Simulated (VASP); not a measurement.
# Si18CN23 (a cell with a defect) in VASP: notebook, part 4 of 5

VASP 6.6.1. The steps go on from the part before.

### 5 Electric field gradients, PBE

Input file INCAR:

```
SYSTEM = ZrSi17N24
PREC = Accurate
ENCUT = 520
EDIFF = 1E-8
ISMEAR = -1
SIGMA = 0.01
LREAL = Auto
LASPH = .TRUE.
NELM = 100
ALGO = Fast
ISIF = 2
LWAVE = .FALSE.
LCHARG = .FALSE.
GGA = PE
LEFG = .TRUE.
NBANDS = 127
```

Input file KPOINTS:

```
Automatic mesh
0
G
  3 3 2
  0 0 0
```

Input file POSCAR:

```
ZrSi17N24
1.0
    7.6044000000      0.0000000000      0.0000000000
   -3.8022000000      6.5856035805      0.0000000000
    0.0000000000      0.0000000000      8.7189000000
Zr Si N
1 17 24
Direct
    0.7684770000      0.1745570000      0.0833333333
    0.7684770000      0.1745570000      0.4166666667
    0.7684770000      0.1745570000      0.7500000000
    0.5939200000      0.7684770000      0.2500000000
    0.5939200000      0.7684770000      0.5833333333
    0.5939200000      0.7684770000      0.9166666667
    0.8254430000      0.5939200000      0.0833333333
    0.8254430000      0.5939200000      0.4166666667
    0.8254430000      0.5939200000      0.7500000000
    0.2315230000      0.8254430000      0.2500000000
    0.2315230000      0.8254430000      0.5833333333
    0.2315230000      0.8254430000      0.9166666667
    0.4060800000      0.2315230000      0.0833333333
    0.4060800000      0.2315230000      0.4166666667
    0.4060800000      0.2315230000      0.7500000000
    0.1745570000      0.4060800000      0.2500000000
    0.1745570000      0.4060800000      0.5833333333
    0.1745570000      0.4060800000      0.9166666667
    0.0305000000      0.3302400000      0.0833333333
    0.0305000000      0.3302400000      0.4166666667
    0.0305000000      0.3302400000      0.7500000000
    0.7002600000      0.0305000000      0.2500000000
    0.7002600000      0.0305000000      0.5833333333
    0.7002600000      0.0305000000      0.9166666667
    0.6697600000      0.7002600000      0.0833333333
    0.6697600000      0.7002600000      0.4166666667
    0.6697600000      0.7002600000      0.7500000000
    0.9695000000      0.6697600000      0.2500000000
    0.9695000000      0.6697600000      0.5833333333
    0.9695000000      0.6697600000      0.9166666667
    0.2997400000      0.9695000000      0.0833333333
    0.2997400000      0.9695000000      0.4166666667
    0.2997400000      0.9695000000      0.7500000000
    0.3302400000      0.2997400000      0.2500000000
    0.3302400000      0.2997400000      0.5833333333
    0.3302400000      0.2997400000      0.9166666667
    0.6666666667      0.3333333333      0.0833333333
    0.6666666667      0.3333333333      0.4166666667
    0.6666666667      0.3333333333      0.7500000000
    0.3333333333      0.6666666667      0.2500000000
    0.3333333333      0.6666666667      0.5833333333
    0.3333333333      0.6666666667      0.9166666667
```

Potentials or basis: VASP PAW PBE potentials, release 64 (Zr_sv, Si, N).

Started as:

```console
cat potpaw_PBE.64/Zr_sv/POTCAR potpaw_PBE.64/Si/POTCAR potpaw_PBE.64/N/POTCAR > POTCAR
mpirun -np 1 vasp_std > vasp.out
```

OUTCAR:

```text
SYSTEM = ZrSi17N24
   PREC = Accurate
   ENCUT = 520
   EDIFF = 1E-8
   ISMEAR = -1
   LREAL = Auto
   LASPH = .TRUE.
   NELM = 100
   ISIF = 2
   GGA = PE

 ion  position               nearest neighbor table
   1  0.768  0.175  0.083-  37 1.73  24 1.74  22 1.74  19 1.74   3 2.91   2 2.91   7 3.00  13 3.00
                             6 3.05  18 3.05   4 3.05  16 3.05
   2  0.768  0.175  0.417-  38 1.73  23 1.74  22 1.74  20 1.74   3 2.91   1 2.91   8 3.00  14 3.00
                             5 3.05  17 3.05   4 3.05  16 3.05
   3  0.768  0.175  0.750-  39 1.73  24 1.74  23 1.74  21 1.74   1 2.91   2 2.91   9 3.00  15 3.00
                             5 3.05   6 3.05  17 3.05  18 3.05
   4  0.594  0.768  0.250-  40 1.73  26 1.74  25 1.74  22 1.74   5 2.91   6 2.91  16 3.00  10 3.00
                             1 3.05   2 3.05   7 3.05   8 3.05
   5  0.594  0.768  0.583-  41 1.73  26 1.74  27 1.74  23 1.74   4 2.91   6 2.91  17 3.00  11 3.00
                             2 3.05   8 3.05   3 3.05   9 3.05
   6  0.594  0.768  0.917-  42 1.73  25 1.74  27 1.74  24 1.74   4 2.91   5 2.91  18 3.00  12 3.00
                             1 3.05   7 3.05   3 3.05   9 3.05
   7  0.825  0.594  0.083-  37 1.73  30 1.74  28 1.74  25 1.74   9 2.91   8 2.91   1 3.00  13 3.00
                            12 3.05   6 3.05  10 3.05   4 3.05
   8  0.825  0.594  0.417-  38 1.73  29 1.74  28 1.74  26 1.74   9 2.91   7 2.91   2 3.00  14 3.00
                            11 3.05   5 3.05  10 3.05   4 3.05
   9  0.825  0.594  0.750-  39 1.73  30 1.74  29 1.74  27 1.74   7 2.91   8 2.91   3 3.00  15 3.00
[... 41 lines left out ...]
  41  0.333  0.667  0.583-  11 1.73  17 1.73   5 1.73
  42  0.333  0.667  0.917-  12 1.73  18 1.73   6 1.73

  LATTYP: Found a hexagonal cell.
 ALAT       =     7.6044000000
 C/A-ratio  =     1.1465598864

  Lattice vectors:

 A1 = (   7.6044000000,   0.0000000000,   0.0000000000)
 A2 = (  -3.8022000000,   6.5856035805,   0.0000000000)
 A3 = (   0.0000000000,   0.0000000000,   8.7189000000)
[... 1417 lines left out ...]
     7.604400000  0.000000000  0.000000000     0.131502814  0.075923185  0.000000000
    -3.802200000  6.585603580  0.000000000     0.000000000  0.151846370  0.000000000
     0.000000000  0.000000000  8.718900000     0.000000000  0.000000000  0.114693367

 POSITION                                       TOTAL-FORCE (eV/Angst)
 -----------------------------------------------------------------------------------
      5.18011      1.14956      0.72657        -0.272202     -2.080996     -0.000000
      5.18011      1.14956      3.63288        -0.024713     -0.567596      0.355258
      5.18011      1.14956      6.53918        -0.024713     -0.567596     -0.355258
      1.59450      5.06088      2.17972        -0.079359     -0.031201      0.405810
      1.59450      5.06088      5.08602         0.000662      0.140643     -0.000000
      1.59450      5.06088      7.99233        -0.079359     -0.031201     -0.405810
[... 34 lines left out ...]
     -0.00000      4.39040      5.08602        -0.041607     -0.050485     -0.000000
     -0.00000      4.39040      7.99233        -0.108772      0.114439     -0.028145
 -----------------------------------------------------------------------------------
    total drift:                                0.001819     -0.000907     -0.000001

  FREE ENERGIE OF THE ION-ELECTRON SYSTEM (eV)
  ---------------------------------------------------
  free  energy   TOTEN  =      -339.4381515061 eV

  energy  without entropy=     -339.4381515061  energy(sigma->0) =     -339.43815151

 Electric field gradients (V/A^2)
---------------------------------------------------------------------
 ion       V_xx      V_yy      V_zz      V_xy      V_xz      V_yz
---------------------------------------------------------------------
   1     -43.893    68.387   -24.493    23.981     0.000     0.000
   2       1.895     0.698    -2.593     7.360    -0.284     1.539
   3       1.895     0.698    -2.593     7.360     0.284    -1.539
   4      -1.992     7.080    -5.088    -4.394     0.327    -2.651
   5      -2.782     6.394    -3.613    -5.652    -0.000    -0.000
   6      -1.992     7.080    -5.088    -4.394    -0.327     2.651
[... 34 lines left out ...]
  41      23.001    23.274   -46.275    -0.195    -0.000    -0.000
  42      23.747    23.345   -47.092     0.094     0.094     1.436
---------------------------------------------------------------------

 Electric field gradients after diagonalization (V/A^2)
 (convention: |V_zz| > |V_xx| > |V_yy|)
----------------------------------------------------------------------
 ion       V_xx      V_yy      V_zz     asymmetry (V_yy - V_xx)/ V_zz
----------------------------------------------------------------------
   1     -48.800   -24.493    73.294       0.332
   2      -6.537    -2.206     8.743       0.495
   3      -6.537    -2.206     8.743       0.495
   4      -5.781    -3.541     9.322       0.240
   5      -5.473    -3.613     9.086       0.205
   6      -5.781    -3.541     9.322       0.240
[... 34 lines left out ...]
  41      23.375    22.900   -46.275       0.010
  42      23.771    23.351   -47.122       0.009
----------------------------------------------------------------------

           NMR quadrupolar parameters

 Cq : quadrupolar parameter    Cq=e*Q*V_zz/h
 eta: asymmetry parameters     (V_yy - V_xx)/ V_zz
 Q  : nuclear electric quadrupole moment in mb (millibarn)
----------------------------------------------------------------------
 ion       Cq(MHz)       eta       Q (mb)
----------------------------------------------------------------------
   1       0.177       0.332       1.000
   2       0.021       0.495       1.000
   3       0.021       0.495       1.000
   4       0.023       0.240       1.000
   5       0.022       0.205       1.000
   6       0.023       0.240       1.000
[... 34 lines left out ...]
  41      -0.112       0.010       1.000
  42      -0.114       0.009       1.000
----------------------------------------------------------------------
```

OSZICAR:

```text
N       E                     dE             d eps       ncg     rms          rms(c)
DAV:   1     0.111893482436E+04    0.11189E+04   -0.10142E+05  2572   0.148E+03
DAV:   2    -0.290188145611E+03   -0.14091E+04   -0.13632E+04  3170   0.328E+02
DAV:   3    -0.388873497701E+03   -0.98685E+02   -0.98053E+02  3200   0.898E+01
[... 15 lines left out ...]
RMM:  19    -0.339438151510E+03    0.15722E-06   -0.29450E-06  4570   0.426E-03    0.263E-03
RMM:  20    -0.339438151439E+03    0.70635E-07   -0.12930E-06  4503   0.262E-03    0.513E-04
RMM:  21    -0.339438151457E+03   -0.17964E-07   -0.19209E-07  3415   0.146E-03    0.728E-04
RMM:  22    -0.339438151500E+03   -0.43576E-07   -0.34748E-07  3481   0.129E-03    0.392E-04
RMM:  23    -0.339438151506E+03   -0.57189E-08    0.19028E-08  2482   0.916E-04
   1 F= -.33943815E+03 E0= -.33943815E+03  d E =-.156811E-10
```

Wall time 35 min (1 thread of Intel Xeon Platinum 8559C (Emerald Rapids), shared host); peak memory 0.74 GiB.

Results:

| Property | Result |
| --- | --- |
| Free energy | -339.4382 eV |
| Pressure | 17.3 GPa |
| Largest force | 12.969 eV/Å |
| Band gap on the k mesh | 4.24 eV, indirect (least direct gap 4.45 eV) |

Forces on the atoms (eV/Å):
```
Zr   -0.272  -2.081   0.000
Si   -0.025  -0.568   0.355
Si   -0.025  -0.568  -0.355
Si   -0.079  -0.031   0.406
Si    0.001   0.141   0.000
Si   -0.079  -0.031  -0.406
Si   -0.413  -0.069   0.000
Si   -0.127   0.043   0.071
Si   -0.127   0.043  -0.071
Si    0.097  -0.116   0.157
Si    0.084  -0.029   0.000
Si    0.097  -0.116  -0.157
Si   -0.077   0.554   0.000
Si   -0.042   0.014  -0.007
Si   -0.042   0.014   0.007
Si    0.357   0.223  -0.227
Si    0.023   0.094   0.000
Si    0.357   0.223   0.227
N    10.040   7.358   0.000
N    -0.042  -0.025  -0.053
N    -0.042  -0.025   0.053
N     0.177  -6.685  10.834
N     0.028   0.121   0.000
N     0.177  -6.685 -10.834
N    -0.062   0.385   0.000
N     0.231  -0.178   0.033
N     0.231  -0.178  -0.033
N     0.032   0.018  -0.040
N     0.051   0.036   0.000
N     0.032   0.018   0.040
N     0.107   0.111   0.000
N    -0.053   0.052  -0.037
N    -0.053   0.052   0.037
N    -0.054  -0.111   0.084
N    -0.041  -0.020   0.000
N    -0.054  -0.111  -0.084
N   -10.263   7.929   0.000
N     0.055   0.010  -0.051
N     0.055   0.010   0.051
N    -0.109   0.114   0.028
N    -0.042  -0.050   0.000
N    -0.109   0.114  -0.028
```

Stress tensor (GPa, compression positive):
```
16.64 -0.76  0.00
-0.76 16.81  0.00
 0.00  0.00 18.55
```

Electric field gradients, principal values (V/Å²):
| atom | Vxx | Vyy | Vzz |
| --- | --- | --- | --- |
| 1 Zr | -24.493 | -48.800 | 73.294 |
| 2 Si | -2.206 | -6.537 | 8.743 |
| 3 Si | -2.206 | -6.537 | 8.743 |
| 4 Si | -3.541 | -5.781 | 9.322 |
| 5 Si | -3.613 | -5.473 | 9.086 |
| 6 Si | -3.541 | -5.781 | 9.322 |
| 7 Si | -2.776 | -4.942 | 7.718 |
| 8 Si | -3.239 | -5.173 | 8.413 |
| 9 Si | -3.239 | -5.173 | 8.413 |
| 10 Si | -3.613 | -6.281 | 9.893 |
| 11 Si | -3.792 | -5.858 | 9.650 |
| 12 Si | -3.613 | -6.281 | 9.893 |
| 13 Si | -3.922 | -4.626 | 8.548 |
| 14 Si | -4.228 | -5.347 | 9.575 |
| 15 Si | -4.228 | -5.347 | 9.575 |
| 16 Si | -4.397 | -7.522 | 11.919 |
| 17 Si | -3.537 | -6.151 | 9.688 |
| 18 Si | -4.397 | -7.522 | 11.919 |
| 19 N | -15.126 | -22.048 | 37.173 |
| 20 N | 21.088 | 25.799 | -46.887 |
| 21 N | 21.088 | 25.800 | -46.888 |
| 22 N | -16.948 | -20.270 | 37.218 |
| 23 N | 22.320 | 22.438 | -44.758 |
| 24 N | -16.949 | -20.269 | 37.218 |
| 25 N | 19.730 | 26.209 | -45.938 |
| 26 N | 20.411 | 25.608 | -46.019 |
| 27 N | 20.410 | 25.610 | -46.020 |
| 28 N | 20.942 | 25.152 | -46.094 |
| 29 N | 21.043 | 25.571 | -46.613 |
| 30 N | 20.942 | 25.151 | -46.093 |
| 31 N | 20.254 | 24.091 | -44.345 |
| 32 N | 21.176 | 25.761 | -46.937 |
| 33 N | 21.175 | 25.762 | -46.937 |
| 34 N | 21.301 | 25.071 | -46.372 |
| 35 N | 21.420 | 25.317 | -46.737 |
| 36 N | 21.302 | 25.070 | -46.372 |
| 37 N | -17.731 | -22.346 | 40.077 |
| 38 N | 21.910 | 22.815 | -44.725 |
| 39 N | 21.909 | 22.814 | -44.723 |
| 40 N | 23.350 | 23.770 | -47.120 |
| 41 N | 22.900 | 23.375 | -46.275 |
| 42 N | 23.351 | 23.771 | -47.122 |

Caveat: so large a pressure means that the cell lies far from this level's equilibrium, or that cutoff or potentials fall short.

(Part 4 of 5 ends here.)
